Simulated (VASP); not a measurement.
# LuTl3 (P4/mmm) in VASP: notebook

Runs on LuTl3. Level: PBEsol. Tasks: single point.

Everything below comes from runs of VASP 6.6.1. Logs are shortened: lines on timing, memory, paths and dates and some standing lists are left out, and cuts for length are marked.

## (1) The cell of the first run

Symmetry: P4/mmm, No. 123, tetragonal system. The conventional cell has a = 4.560 Å, b = 4.560 Å, c = 4.653 Å, α = 90.00°, β = 90.00°, γ = 90.00°. Lu (site symmetry 4/mmm) has 12 Tl at 3.22 to 3.26 Å within 4.2 Å. Within 4.2 Å of Tl (site symmetry mmm) lie 8 Tl at 3.22 to 3.26 Å and 4 Lu at 3.26 Å. Tl (site symmetry 4/mmm) has 4 Lu at 3.22 Å and 8 Tl at 3.26 Å within 4.2 Å.

## (2) Single point, PBEsol (equal xx and yy strain of -2 %)

INCAR

```
SYSTEM = LuTl3
  PREC = Accurate
  ENCUT = 520
  EDIFF = 1E-6
  ISMEAR = -1
  SIGMA = 0.08
  LREAL = .FALSE.
  LASPH = .TRUE.
  NELM = 80
  ALGO = Normal
  ISIF = 2
  LWAVE = .FALSE.
  LCHARG = .FALSE.
  GGA = PS
  NBANDS = 40
```

KPOINTS

```
Automatic mesh
0
G
  7 7 7
  0 0 0
```

POSCAR

```
LuTl3
1.0
    4.5599400000      0.0000000000      0.0000000000
    0.0000000000      4.5599400000      0.0000000000
    0.0000000000      0.0000000000      4.6530000000
Lu Tl
1 3
Direct
    0.0000000000      0.0000000000      0.0000000000
    0.0000000000      0.5000000000      0.5000000000
    0.5000000000      0.0000000000      0.5000000000
    0.5000000000      0.5000000000      0.0000000000
```

Potentials or basis: VASP PAW PBE potentials, release 64 (Lu, Tl_d).

The run is started by

```sh
cat potpaw_PBE.64/Lu/POTCAR potpaw_PBE.64/Tl_d/POTCAR > POTCAR
mpirun -np 1 vasp_std > vasp.out
```

OUTCAR:

```text
SYSTEM = LuTl3
   PREC = Accurate
   ENCUT = 520
   EDIFF = 1E-6
   ISMEAR = -1
   LREAL = .FALSE.
   LASPH = .TRUE.
   NELM = 80
   ISIF = 2
   GGA = PS

 ion  position               nearest neighbor table
   1  0.000  0.000  0.000-   4 3.22   4 3.22   4 3.22   4 3.22   3 3.26   2 3.26   3 3.26   2 3.26
                             3 3.26   2 3.26   3 3.26   2 3.26
   2  0.000  0.500  0.500-   3 3.22   3 3.22   3 3.22   3 3.22   4 3.26   1 3.26   1 3.26   1 3.26
                             4 3.26   4 3.26   4 3.26   1 3.26
   3  0.500  0.000  0.500-   2 3.22   2 3.22   2 3.22   2 3.22   4 3.26   1 3.26   4 3.26   4 3.26
                             1 3.26   4 3.26   1 3.26   1 3.26
   4  0.500  0.500  0.000-   1 3.22   1 3.22   1 3.22   1 3.22   3 3.26   2 3.26   3 3.26   3 3.26
                             3 3.26   2 3.26   2 3.26   2 3.26

  LATTYP: Found a simple tetragonal cell.
 ALAT       =     4.5599400000
 C/A-ratio  =     1.0204081633

  Lattice vectors:

 A1 = (   4.5599400000,   0.0000000000,   0.0000000000)
 A2 = (   0.0000000000,   4.5599400000,   0.0000000000)
 A3 = (   0.0000000000,   0.0000000000,   4.6530000000)

Analysis of symmetry for initial positions (statically):
=====================================================================
 Subroutine PRICEL returns:
 Original cell was already a primitive cell.

 Routine SETGRP: Setting up the symmetry group for a
 simple tetragonal supercell.

 Subroutine GETGRP returns: Found 16 space group operations
 (whereof 16 operations were pure point group operations)
 out of a pool of 16 trial point group operations.

The static configuration has the point symmetry D_4h.

Analysis of symmetry for dynamics (positions and initial velocities):
=====================================================================
 Subroutine PRICEL returns:
 Original cell was already a primitive cell.

 Routine SETGRP: Setting up the symmetry group for a
 simple tetragonal supercell.

 Subroutine GETGRP returns: Found 16 space group operations
 (whereof 16 operations were pure point group operations)
 out of a pool of 16 trial point group operations.

The dynamic configuration has the point symmetry D_4h.

 Subroutine INISYM returns: Found 16 space group operations
 (whereof 16 operations are pure point group operations),
 and found     1 'primitive' translations

----------------------------------------------------------------------------------------

                                     Primitive cell

  volume of cell :      96.7501

  direct lattice vectors                    reciprocal lattice vectors
     4.559940000  0.000000000  0.000000000     0.219301131  0.000000000  0.000000000
     0.000000000  4.559940000  0.000000000     0.000000000  0.219301131  0.000000000
     0.000000000  0.000000000  4.653000000     0.000000000  0.000000000  0.214915109

  length of vectors
     4.559940000  4.559940000  4.653000000     0.219301131  0.219301131  0.214915109

  position of ions in fractional coordinates (direct lattice)
     0.000000000  0.000000000  0.000000000
     0.000000000  0.500000000  0.500000000
     0.500000000  0.000000000  0.500000000
     0.500000000  0.500000000  0.000000000

  ion indices of the primitive-cell ions
   primitive index   ion index
                 1           1
                 2           2
                 3           3
                 4           4

----------------------------------------------------------------------------------------

 KPOINTS: Automatic mesh

Automatic generation of k-mesh.
 Grid dimensions read from file:
 generate k-points for:    7    7    7

 Generating k-lattice:

  Cartesian coordinates                     Fractional coordinates (reciprocal lattice)
     0.031328733  0.000000000  0.000000000     0.142857143  0.000000000  0.000000000
     0.000000000  0.031328733  0.000000000     0.000000000  0.142857143  0.000000000
     0.000000000  0.000000000  0.030702158     0.000000000  0.000000000  0.142857143

  Length of vectors
     0.031328733  0.031328733  0.030702158

  Shift w.r.t. Gamma in fractional coordinates (k-lattice)
     0.000000000  0.000000000  0.000000000

 Subroutine IBZKPT returns following result:
 ===========================================

 Found     40 irreducible k-points:

 Following reciprocal coordinates:
            Coordinates               Weight
  0.000000  0.000000  0.000000      1.000000
  0.142857  0.000000  0.000000      4.000000
  0.285714  0.000000  0.000000      4.000000
  0.428571  0.000000  0.000000      4.000000
  0.142857  0.142857  0.000000      4.000000
  0.285714  0.142857  0.000000      8.000000
[... 16 lines left out ...]
  0.285714  0.000000  0.285714      8.000000
  0.428571  0.000000  0.285714      8.000000
 [... further k-points ...]
   k-points           NKPTS =     40   k-points in BZ     NKDIM =     40   number of bands    NBANDS=     40
   number of dos      NEDOS =    301   number of ions     NIONS =      4
   total plane-waves  NPLWV =  46656
   dimension x,y,z NGX =    36 NGY =   36 NGZ =   36
   dimension x,y,z NGXF=    72 NGYF=   72 NGZF=   72
   ions per type =               1   3
   NGX,Y,Z   is equivalent  to a cutoff of  13.12, 13.12, 12.86 a.u.
   NGXF,Y,Z  is equivalent  to a cutoff of  26.25, 26.25, 25.72 a.u.
 SYSTEM =  LuTl3
   PREC   = accura    normal or accurate (medium, high low for compatibility)
   ISTART =      0    job   : 0-new  1-cont  2-samecut
   ICHARG =      2    charge: 1-file 2-atom 10-const
   ISPIN  =      1    spin polarized calculation?
   LNONCOLLINEAR =      F non collinear calculations
   LSORBIT =      F    spin-orbit coupling
   LASPH  =      T    aspherical Exc in radial PAW
   ENCUT  =  520.0 eV  38.22 Ry    6.18 a.u.   8.48  8.48  8.65*2*pi/ulx,y,z
   NELM   =     80;   NELMIN=  2; NELMDL= -5     # of ELM steps
   EDIFF  = 0.1E-05   stopping-criterion for ELM
   LREAL  =      F    real-space projection
   EDIFFG = 0.1E-04   stopping-criterion for IOM
   NSW    =      0    number of steps for IOM
   IBRION =     -1    ionic relax: 0-MD 1-quasi-New 2-CG
   NFREE  =      0    steps in history (QN), initial steepest desc. (CG)
   ISIF   =      2    stress and relaxation
   ISYM   =      2    0-nonsym 1-usesym 2-fastsym
   POTIM  = 0.5000    time-step for ionic-motion
   TEBEG  =    0.0;   TEEND  =   0.0 temperature during run
   PSTRESS=    0.0 pullay stress
   NELECT =      64.0000    total number of electrons
   NUPDOWN=      -1.0000    fix difference up-down
   EMIN   =  10.00;   EMAX   =-10.00  energy-range for DOS
   EFERMI =   0.00;   METHOD = LEGACY
   ISMEAR =    -1;   SIGMA  =   0.08  broadening in eV -4-tet -1-fermi 0-gaus
   EFERMI_NEDOS =   21; number of points for ismear=-14 and -15
   IALGO  =     38    algorithm
   IMIX   =      4    mixing-type and parameters
     AMIX     =   0.40;   BMIX     =  1.00
     AMIX_MAG =   1.60;   BMIX_MAG =  1.00
  volume/ion in A,a.u.               =      24.19       163.23
  Fermi-wavevector in a.u.,A,eV,Ry     =   1.426432  2.695565 27.683884  2.034708
  Thomas-Fermi vector in A             =   2.546710
   LORBIT       =      0    0 simple, 1 ext, 2 COOP (PROOUT), +10 PAW based schemes
   GGA     = PS    functional components
   LHFCALC =     F    Hartree Fock is set to
   AEXX    =    0.0000 exact exchange contribution
   IVDW    =     0    specifies the selected vdW correction
   LEPSILON=     F    determine dielectric tensor
   LRPA    =     F    only Hartree local field effects (RPA)
 non-spin polarized calculation
  energy-cutoff  :      520.00
  volume of cell :       96.75
 maximum number of plane-waves:      2619
 NGX is ok and might be reduce to    36
   NGX = 17   NGY = 17   NGZ = 17

 number of electron      64.0000010 magnetization

 Free energy of the ion-electron system (eV)
  ---------------------------------------------------
  ext. energy  EPLUGINS =         0.00000000
  ---------------------------------------------------
  free energy    TOTEN  =       -13.61640715 eV

  energy without entropy =      -13.58216704  energy(sigma->0) =      -13.59928709

 E-fermi :   7.1098     XC(G=0): -11.3698

 val. band max:        7.0819359291   @ k =   0.4286   0.0000   0.4286
 cond. band min:       7.1107730548   @ k =   0.4286   0.2857   0.0000
 fundamental gap:      0.0288371257
 Fermi energy:         7.1098195084

 k-point     1 :       0.0000    0.0000    0.0000
  band No.  band energies     occupation
      1     -49.7030      2.00000
      2     -20.3741      2.00000
      3     -20.3624      2.00000
      4     -20.3624      2.00000
      5      -5.1775      2.00000
      6      -5.1271      2.00000
[... 32 lines left out ...]
     39      11.3031      0.00000
     40      11.3719      0.00000

 k-point     2 :       0.1429    0.0000    0.0000
  band No.  band energies     occupation
      1     -49.7030      2.00000
      2     -20.3743      2.00000
      3     -20.3661      2.00000
      4     -20.3626      2.00000
      5      -5.1298      2.00000
      6      -5.0777      2.00000
[... 32 lines left out ...]
     39      11.9327      0.00000
     40      12.0474      0.00000

 k-point     3 :       0.2857    0.0000    0.0000
  band No.  band energies     occupation
      1     -49.7029      2.00000
      2     -20.3746      2.00000
      3     -20.3744      2.00000
      4     -20.3631      2.00000
      5      -5.0410      2.00000
      6      -5.0046      2.00000
[... 32 lines left out ...]
     39      12.0679      0.00000
     40      12.1692      0.00000

 k-point     4 :       0.4286    0.0000    0.0000
  band No.  band energies     occupation
      1     -49.7029      2.00000
      2     -20.3810      2.00000
      3     -20.3748      2.00000
      4     -20.3634      2.00000
      5      -5.0075      2.00000
      6      -4.8699      2.00000
[... 32 lines left out ...]
     39      11.5183      0.00000
     40      11.5244      0.00000
[... 772 lines left out ...]
     39      11.9146      0.00000
     40      12.1231      0.00000

 k-point    23 :       0.2857    0.0000    0.2857
  band No.  band energies     occupation
      1     -49.7029      2.00000
      2     -20.3829      2.00000
      3     -20.3733      2.00000
      4     -20.3636      2.00000
      5      -4.9432      2.00000
      6      -4.9381      2.00000
[... 32 lines left out ...]
     39      12.1834      0.00000
     40      12.6609      0.00000

 k-point    24 :       0.4286    0.0000    0.2857
  band No.  band energies     occupation
      1     -49.7028      2.00000
      2     -20.3822      2.00000
      3     -20.3791      2.00000
      4     -20.3639      2.00000
      5      -4.8655      2.00000
      6      -4.8448      2.00000
[... 32 lines left out ...]
     39      12.0064      0.00000
     40      12.5496      0.00000

 [... further k-points ...]

------------------------ aborting loop because EDIFF is reached ----------------------------------------

  FORCE on cell =-STRESS in cart. coord.  units (eV):
  Direction    XX          YY          ZZ          XY          YZ          ZX
  --------------------------------------------------------------------------------------
  -------------------------------------------------------------------------------------
  Total        1.3643482      1.3643482      1.1861161      0.0000000      0.0000000     -0.0000000
  in kB       22.5935510     22.5935510     19.6420352      0.0000000      0.0000000     -0.0000000
  external PRESSURE =      21.6097124 kB  Pullay stress =       0.0000000 kB

 VOLUME and BASIS-vectors are now :
 -----------------------------------------------------------------------------
  energy-cutoff  :      520.00
  volume of cell :       96.75
      direct lattice vectors                 reciprocal lattice vectors
     4.559940000  0.000000000  0.000000000     0.219301131  0.000000000  0.000000000
     0.000000000  4.559940000  0.000000000     0.000000000  0.219301131  0.000000000
     0.000000000  0.000000000  4.653000000     0.000000000  0.000000000  0.214915109

 POSITION                                       TOTAL-FORCE (eV/Angst)
 -----------------------------------------------------------------------------------
      0.00000      0.00000      0.00000         0.000000      0.000000      0.000000
      0.00000      2.27997      2.32650         0.000000      0.000000      0.000000
      2.27997      0.00000      2.32650         0.000000      0.000000      0.000000
      2.27997      2.27997      0.00000         0.000000      0.000000      0.000000
 -----------------------------------------------------------------------------------
    total drift:                                0.000000      0.000000      0.000000

  FREE ENERGIE OF THE ION-ELECTRON SYSTEM (eV)
  ---------------------------------------------------
  free  energy   TOTEN  =       -13.6164071489 eV

  energy  without entropy=      -13.5821670379  energy(sigma->0) =      -13.59928709
```

It took 98 s on 1 thread of Intel Xeon Platinum 8259CL at 2.50GHz (Skylake/Cascade Lake), shared host; peak memory 0.3 GiB.

Results:

```yaml
Free_energy: -13.6164 eV
Pressure: 2.2 GPa
Band_gap_on_the_k_mesh: zero (bands 32 and 33 overlap by 2.65 eV)
```

Levels at points of the mesh, in eV from the Fermi level:
```
           k point  band 30  band 31  band 32  band 33  band 34  band 35
(0.00, 0.00, 0.00)    -1.83    -1.60    -1.60     2.55     2.55     2.59
```

Caveat: the cell differs from its parent crystal (equal xx and yy strain of -2 %); the PAW data sets were made with another functional, which shifts forces and pressure a little; spin-orbit coupling is left out, which moves the levels of the heavy elements.

## (3) Single point, PBEsol (equal xx and yy strain of +1 %)

INCAR

```
SYSTEM = LuTl3
ALGO     = Normal         ! electronic algorithm
EDIFF    = 1E-6           ! SCF threshold, eV
ENCUT    = 520            ! plane-wave cutoff, eV
GGA      = PS             ! functional
ISIF     = 2              ! what is computed and relaxed
ISMEAR   = -1             ! smearing method
LASPH    = .True.         ! aspherical terms in the spheres
LCHARG   = .False.        ! write CHGCAR
LREAL    = .False.        ! projectors in reciprocal space
LWAVE    = .False.        ! write WAVECAR
NBANDS   = 40             ! bands
NELM     = 60             ! most SCF steps
PREC     = Accurate       ! precision mode
SIGMA    = 0.08           ! smearing width, eV
```

KPOINTS

```
k-points
0
Gamma
  7 7 7
  0 0 0
```

POSCAR, as its differences from that of step 2:

```diff
@@ -2,4 +2,4 @@
 1.0
-    4.5599400000      0.0000000000      0.0000000000
-    0.0000000000      4.5599400000      0.0000000000
+    4.6995300000      0.0000000000      0.0000000000
+    0.0000000000      4.6995300000      0.0000000000
     0.0000000000      0.0000000000      4.6530000000
```

Potentials or basis: VASP PAW PBE potentials, release 64 (Lu, Tl_d).

The run is started by

```sh
cat potpaw_PBE.64/Lu/POTCAR potpaw_PBE.64/Tl_d/POTCAR > POTCAR
mpirun -np 1 vasp_std > vasp.out
```

Wall time 100 s (1 thread of Intel Xeon Platinum 8259CL at 2.50GHz (Skylake/Cascade Lake), shared host); peak memory 0.3 GiB.

The run converged. Its results:

```
Free energy            : -13.6317 eV
Pressure               : -1.3 GPa
Band gap on the k mesh : zero (bands 32 and 33 overlap by 2.48 eV)
```

Levels at points of the mesh, in eV from the Fermi level:
| k point | band 29 | band 30 | band 31 | band 32 | band 33 | band 34 | band 35 | band 36 |
| --- | --- | --- | --- | --- | --- | --- | --- | --- |
| (0.00, 0.00, 0.00) | -3.83 | -1.57 | -1.57 | -1.47 | 2.29 | 2.42 | 2.45 | 2.45 |

Caveat: the cell differs from its parent crystal (equal xx and yy strain of +1 %); the PAW data sets were made with another functional, which shifts forces and pressure a little; spin-orbit coupling is left out, which moves the levels of the heavy elements.

The gap in the log of VASP goes by the Fermi energy; the results here count the filled bands.